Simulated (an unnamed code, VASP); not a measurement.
# Hf24O47 (V_O) in two plane-wave programs

Aim: how closely do two programs agree when they are given the same cell, functional and k mesh? The cell is taken from a series of runs on this material, whose earlier steps may have relaxed, scaled, displaced or heated it; both programs get it as it stands.

Method: plane waves, with VASP 6.6.1 beside it; HSE06, in the unnamed code.

## Step 1: The starting structure

The cell holds 71 atoms: 24 Hf and 47 O. Cell: a = 11.432 Å, b = 7.265 Å, c = 10.542 Å, α = 83.3°, β = 98.6°, γ = 107.6°. It derives from HfO2 (HfO2 (P2_1/c)). Nearest the centre at fractional (0.604, 0.655, 0.510): Hf21 at 2.23 Å, Hf23 at 2.24 Å, Hf2 at 2.29 Å, Hf5 at 2.31 Å, O27 at 2.42 Å, O47 at 2.43 Å, O29 at 2.55 Å, O53 at 2.58 Å. The cell carries charge +1.

Coordinates:

```xyz
71
Lattice="10.1921 5.1775 -0.0033 -5.0961 5.1775 0.0016 -1.7564 0.0000 10.3947" Properties=species:S:1:pos:R:3 pbc="T T T"
Hf    0.7948    2.3766    3.6756
Hf    0.7669    7.5709    3.6234
Hf    5.8922    7.5437    3.6812
Hf   -2.0959    4.9685    4.1133
Hf    3.0243    4.8994    4.0787
Hf    8.0989    4.9513    4.1244
Hf   -1.6659    2.8141    1.5283
Hf    3.4074    2.8016    1.4660
Hf    3.4315    7.9971    1.5270
Hf   -3.8668    5.3973    1.0884
Hf    1.2217    5.3928    1.0739
Hf    6.3184    5.4049    1.0846
Hf   -0.0992    2.3620    8.8722
Hf   -0.0956    7.5544    8.8808
Hf    5.0191    7.5532    8.8938
Hf   -2.9865    4.9538    9.3062
Hf    2.1104    4.9679    9.3127
Hf    7.1893    4.9785    9.3357
Hf   -2.5615    2.7956    6.7219
Hf    2.5404    2.8209    6.7233
Hf    2.5762    8.0438    6.7875
Hf   -4.7290    5.4119    6.2778
Hf    0.2924    5.3724    6.3183
Hf    5.4297    5.4050    6.2903
O    -3.6569    3.8438    5.0918
O     1.4235    3.9030    5.0934
O     1.4542    8.8860    5.1216
O    -2.7121    6.4323    2.6985
O     2.3475    6.4310    2.7844
O     7.4631    6.4328    2.7092
O    -2.3003    6.5064    0.0897
O     2.7996    6.5173    0.1112
O     7.8954    6.5190    0.1100
O    -3.2318    3.9316    2.5099
O     1.8614    3.9163    2.4759
O     6.9508    3.9382    2.5043
O     0.0725    1.7537    1.7816
O     0.0694    6.9372    1.7353
O     5.1549    6.9244    1.7826
O    -0.5021    4.3380    0.8246
O     4.5843    4.3418    0.8237
O     4.5910    9.5120    0.8372
O    -0.9296    3.4518    3.4382
O     4.1428    3.4178    3.3887
O     4.1579    8.6061    3.4352
O    -0.3670    0.8424    4.3622
O    -0.2880    6.0280    4.4052
O     4.7114    6.0109    4.3749
O    -4.5577    3.8412   10.3012
O     0.5342    3.8407   10.2794
O     5.6286    3.8451   10.3026
O    -3.6116    6.4311    7.8911
O     1.4950    6.4359    7.8392
O     6.5662    6.4431    7.9021
O    -3.1632    6.5447    5.2895
O     6.9992    6.4835    5.3081
O    -4.1291    3.9271    7.6935
O     0.9717    3.9232    7.7031
O     6.0690    3.9501    7.7136
O    -0.8103    1.7613    6.9549
O    -0.8207    6.9439    6.9741
O     4.2599    6.9148    6.9686
O    -1.4083    4.3591    6.0491
O     3.7058    4.3427    6.0075
O     3.7213    9.5407    6.0402
O    -1.8328    3.4204    8.6209
O     3.2758    3.4416    8.6285
O     3.2791    8.6304    8.6342
O    -1.2641    0.8455    9.5768
O    -1.2435    6.0079    9.5501
O     3.8364    6.0381    9.5712
```

## Step 2: unnamed code: single point, HSE06

The unnamed code runs on its PAW soft_1 files.

With cell and atoms fixed, the geometry can't cause a difference; cores, projectors, grids and the points listed under the comparison can.

input.yaml reads:

```yaml
crystal:
  checkpoint: "../qp1_M1.relax.run"
  host: checkpoint
total_charge: 1
basis:
  ecutwfc: 420
  xc_grid: 2
hamiltonian:
  xc: hse06
  pseudopotentials: { kind: paw, paw: { folder: soft_1 } }
kpoints:
  mp_grid: { grid: [1, 1, 1] }
magnetization:
  spin_polarized: true
  initial_magnetization: 1
  spin_locking: { lock_magnetization: hard }
scf:
  occupations: { method: fixed }
  max_iter: 100
output:
  forces: true
  charged_corrections:
    epsilon: [[5.04, 0.0, 0.14], [0.0, 5.07, 0.0], [0.14, 0.0, 4.75]]
    static_epsilon: [[20.65, 0.0, 1.35], [0.0, 18.84, 0.0], [1.35, 0.0, 15.26]]
    defect_position: [0.603691, 0.654513, 0.509989]
  eigenvalues: true
  eigenstates: { localisation: true }
  efg: {}
checkpoint:
  read: "../qp1_M1.relax.run"
  write: "../qp1_M1.hyb.run"
  compress: false
  write_wavefunctions: false
  write_every: 100000
```

Run with:

```bash
$ dft run input.yaml --threads 32 --pin off --max-ram 84787MiB --backend cuda --events-out ev --progress --plain --runs-dir out --max-vram 78GiB
```

Numbers of over 12 decimals in the logs are rounded to 6 here.

What it wrote:

```text
Warning: checkpoint.read: hamiltonian.xc differs: saved pbesol, current hse06; the SCF iterates under this deck's functional from the saved state
crystal.checkpoint: the structure is that of <dir>, a `relax` run, at its step 5: its result, under pbesol at a charge of 1 e; 71 atoms read, 0 with a starting moment; this deck's functional is hse06; crystal.structure_sha256 for this input is
exact exchange: scf.exx.singularity resolves to wigner_seitz, which cuts the screened interaction at the faces of the exchange supercell's Wigner-Seitz cell, so that each pair interacts once, at the shortest of its separations (the periodic images that this leaves out come, for a point-like exchange hole, to about 0.035 eV on a filled level). The cut falls within the interaction's reach, and what an exchange supercel
Hf: output.efg is read without spin–orbit coupling, which moves field gradients at and beside such atoms by some per cent and up to a factor of two; PAW files take it under magnetization.noncollinear and magnetization.spin_orbit
Engine: dft, aarch64-unknown-linux-gnu
Pseudopotentials: kind: paw
Pseudopotential: Hf, paw, valence charge 26, recommended cutoff 420 eV (normal), soft_1/Hf.paw
Pseudopotential: O, paw, valence charge 6, recommended cutoff 420 eV (normal), soft_1/O.paw
Functional definition: HSE06
  parameter a = 0.25
  parameter omega = 0.11/bohr
  exchange = pbe_x - a*pbe_x_sr(omega) + a*exact_x_sr(omega)
  correlation = pbe_c
davidson cushion auto → on  (no smearing: the cushion is to keep the highest requested band from converging to the state above it; pin scf.eigensolver.cushion to override)
[...]
Crystal: 71 atoms, lattice volume = 822.746 Å³
Basis set: ecut = 420 eV, 16095 PW (Γ), exchange–correlation on 160×100×144 points (8 copies of the dense FFT grid, shifted against one another)
Bands: 544, of which v1, the nominal top of the filled ones, is band 453 counted from 1 (452 counted from 0)
Symmetry: 1 space group operations
Space group: P1 (ITA 1), of the structure as read, at distance tolerance 9.4e-5 Å
Magnetic group: BNS 1.1 (UNI 1), of the structure as read, at distance tolerance 9.4e-5 Å
k-points: 1
Non-local potential: Hf, projectors of the file, l = 0: 3, l = 1: 2, l = 2: 2, l = 3: 3
Non-local potential: O, projectors of the file, l = 0: 2, l = 1: 2, l = 2: 1
PAW form: soft (Blöchl's): semilocal exchange-correlation on the pseudo side does not see the compensation charge
PAW frozen core: Hf, regenerated for the run's functional, and the local potential with it (the file was generated under x = pbe(κ = 0.804, μ = 0.219515), c = pbe(β = 0.066725))
PAW frozen core: O, regenerated for the run's functional, and the local potential with it (the file was generated under x = pbe(κ = 0.804, μ = 0.219515), c = pbe(β = 0.066725))
PAW one-centre angular grid: Hf, 590 points (default); XC on 64 Gauss nodes
PAW one-centre angular grid: O, 110 points (default); XC on 96 Gauss nodes
Initial density: read from a saved state, or passed on in memory by an earlier SCF of this step, an earlier step, the calling program or the single point that the run made first
Starting moments: Σ|m| = 1 μB on 71 of 71 sites; this step starts from the density that it was given
Initial wavefunctions: pseudopotential atomic-orbital guess
[...]
Functional: x = pbe(κ = 0.804, μ = 0.219515), c = pbe(β = 0.066725), warm-up for x = pbe(κ = 0.804, μ = 0.219515) + 0.25 (exact − pbe) at short range (hse, ω = 0.207870 Å⁻¹), c = pbe(β = 0.066725); HSE06 as pw.x's `hse` composes it (authors' and Libxc's form: `xc: wpbeh`)
iter 1 solved again at ethr=2.64e-4 eV; its pass at ethr=1.00e-1 eV (dr2=2.39e0 eV) is discarded
SCF iter   1: F=—  HF=-404145.585174 eV  |Δ(HF+E_count)|=         —  Δρ=8.75e-3 (↑8.74e-3 ↓8.75e-3)  dr2=2.00e0  dr2_m=6.00e-4  M=1.000 μB ∫|m|=1.036 μB  Hψ=6869
preconditioner: auto → none  [insulator: Δε(μ)=2.442 eV  Ē_g=18.175 eV  n_scr=300 (ndim 8)  ℏωp=37.9 eV  f_vac=0.074]
iter 2 solved again at ethr=4.33e-6 eV; its pass at ethr=2.21e-4 eV (dr2=3.92e-2 eV) is discarded
[...]
hybrid outer 1: dexx = +4.557e-1 eV, tail = 1.19e-2 eV
[...]
hybrid outer 2: dexx = +6.619e-5 eV, tail = 1.75e-6 eV, Δε = 3.86e-3 eV (about 1.07e-4 eV left of the loop's levels), ΔF = 6.86e-3 eV/Å (tail 2.86e-3)
[...]
SCF iter   4: F=—  HF=-404148.710202 eV  |Δ(HF+E_count)|=   3.38e-9  Δρ=4.19e-7 (↑3.96e-7 ↓4.19e-7)  dr2=2.20e-9  dr2_m=2.06e-11  M=1.000 μB ∫|m|=1.055 μB sched 1.07e-12)  Hψ=2485
SCF iter   5: F=-404148.710202 eV  HF=-404148.710202 eV  |Δ(HF+E_count)|=  6.98e-10  Δρ=1.08e-7 (↑1.08e-7 ↓9.56e-8)  dr2=3.04e-10  dr2_m=3.95e-12  M=1.000 μB ∫|m|=1.055 μB sched 1.00e-12)  Hψ=2486
SCF 4 converged in 5 iterations: F = -404148.710202 eV  dr2 = 3.04e-10
[...]
hybrid outer 3: dexx = +4.745e-8 eV, tail = 4.16e-9 eV, Δε = 1.09e-4 eV (about 7.28e-6 eV left of the loop's levels), ΔF = 2.53e-4 eV/Å (tail 1.23e-4)
this state was not tested for a lower state beside it, because the functional holds exact exchange (a hybrid, or Hartree-Fock), whose exchange loop this test does not read (fock_operator); the stability check (scf.self_checks: high) cannot read this state: a pseudopotential is PAW: the check reads norm-conserving sets alone
hybrid SCF converged: 3 outer / 17 inner (+6 warm-up), last move |dexx| = 4.74e-8 eV, tail = 4.16e-9 eV
Magnetization: 1.0000 μB (453.0000 up, 452.0000 down)
Absolute magnetization: 1.0559 μB (∫|ρ↑−ρ↓|, with the PAW one-centre terms)
Spin contamination: 0.0016 ħ² per cell (⟨S²⟩ above its minimum at these occupations)
Per-site moments (μB) at R_I (Å): [(0.000603205, 0.842848), (0.027320, 0.831413), (5.584516207205871e-5, 0.845079), (0.00134078, 0.836937), (0.020367, 0.816966), (0.000737336, 0.838297), (2.9617142114676738e-5, 0.842563), (-7.205895056306523e-5, 0.842369), (0.000263589, 0.8368
Free energy (F): -404148.710202 eV
Frozen-core exchange: fock
Harris-Foulkes:  -404148.710202 eV  (|F-HF|=1.75e-10)
Internal energy: -404148.710202 eV  (E = F + TS)
E sigma→0 (E₀):  -404148.710202 eV
Fermi energy:    14.348872 (↑ 14.348872, ↓ 11.965913) eV
--- Per-component energies (eV) ---
  E_band       = -3326.018768
  E_kinetic    = 17632.107130
  E_local      = -177163.016874  (includes V_loc(G=0)·N_el)
  E_nonlocal   = 3594.281176
  E_hartree    = 84251.184642
  E_xc         = -7744.853488
  E_vxc        = -8227.607138  (∫ρ·V_xc dr)
  E_exx        = -3689.341701  (= α·E_x^exact, valence–valence)
  E_paw        = -190479.449933  (= ΣΔE_a)
  E_vpaw       = -285.508939  (= ΣTr[D̂ρ^β])
  E_aug_tail   = 0.037609  (compensation charges beyond the density's cutoff)
  E_ewald      = -130576.059332
  E_core_change = 26.400563  (= ΣΔE_core)
  E_smearing   = -0.000000  (= −TS)
  E_closure    = 0.000006  (closes the sum)
  E_deformation_potential = 22.285310  (in the stress; not in F)
  Σ components = -404148.710202   (vs F -404148.710202, Δ=0.00e0)
--- Forces (eV/Å), atoms counted from 1 ---
  atom   1  Hf    -0.06136513     0.02597395    -0.19883711
  atom   2  Hf    -0.19610879     0.12002534    -0.20038957
  atom   3  Hf    -0.05024869     0.05456751    -0.15954334
  atom   4  Hf     0.08807248     0.07041639    -0.20143663
  atom   5  Hf     0.12359388    -0.07743063    -0.12133904
  atom   6  Hf     0.16460969     0.11432251    -0.20957319
  [... 65 more lines of this table ...]
  max |Σ_I F_I| component: 1.39e-5 eV/Å
--- PAW observables at the nuclei: V_zz in 10²¹ V/m², potentials from the cell's mean, atoms counted from 1 ---
  atom   1  Hf V_zz =   +12.877210   η = 0.3980   by run symmetry: allowed
            electrostatic potential = -14185.687123 V   contact ρ = 8655987.635374 e/Å³   contact ρ_s (e/Å³): all electrons +0.231472, valence +0.229618
  atom   2  Hf V_zz =   +17.887065   η = 0.6673   by run symmetry: allowed
            electrostatic potential = -14185.739894 V   contact ρ = 8656000.886648 e/Å³   contact ρ_s (e/Å³): all electrons +0.866675, valence +0.844977
  atom   3  Hf V_zz =   +12.967684   η = 0.0503   by run symmetry: allowed
            electrostatic potential = -14185.722650 V   contact ρ = 8655987.424899 e/Å³   contact ρ_s (e/Å³): all electrons +0.012991, valence +0.012989
  [... 136 more lines of this table ...]
--- Charged-cell corrections in eV (Makov–Payne, q = +1.000 e, ε = [[5.040, 0.000, 0.140], [0.000, 5.070, 0.000], [0.140, 0.000, 4.750]] of the electrons, [[20.650, 0.000, 1.350], [0.000, 18.840, 0.000], [1.350, 0.000, 15.260]] with the ions) ---
  F (periodic)     = -404148.710202  (uncorrected; the corrections below are reported, never added to it)
  E_corr1          = +0.416988  (monopole, q²α_M/2ε̄L, of the cell on which ε is isotropic)
  F Makov-Payne    = n/a  (the rows are of the electrons' constant alone; dft place-levels tells what screens the charge)
  no potential alignment in this run, which stands beside a crystal: run the host's input off dft write-host-input, and read the two finished runs by dft place-levels (neither reads a slab, a wire or a sheet, whose cell leaves a vacuum)
--- Band table (eV) ---
  k-point 0 ↑: bands = ["-51.0813", "-51.0587", "-51.0276", "-51.0264", "-50.9804", "-50.9775", "-50.9733", "-50.9663", "-50.9635", "-50.9575", "-50.9568", "-50.9564", "-50.9492", "-50.9487", "-50.942
  k-point 0 ↓: bands = ["-51.0788", "-51.0255", "-51.0142", "-50.9816", "-50.9740", "-50.9718", "-50.9652", "-50.9619", "-50.9576", "-50.9562", "-50.9489", "-50.9486", "-50.9464", "-50.9409", "-50.928
```

Run time: 20 s. Hardware: 1 × NVIDIA GB200 (shared by up to 2 runs) with 32 threads of Arm Neoverse V2, shared host; peak memory 2.8 GiB.

[end of part 1 of 2]

[Lines on the potential files, build, host, timing and source positions are cut from VASP's logs without a mark.]

[Logs are printed without paths, hosts, clocks, repeated set-up lines and the standing remarks that a program may print on its own settings, such as how far it seeks lower states.]

[Hosts, paths, dates, database ids (printed as entryN), source tags and the programs' standing remarks are cut or masked in the printed files.]

[VASP runs that did not converge can be left out without a line of their own.]
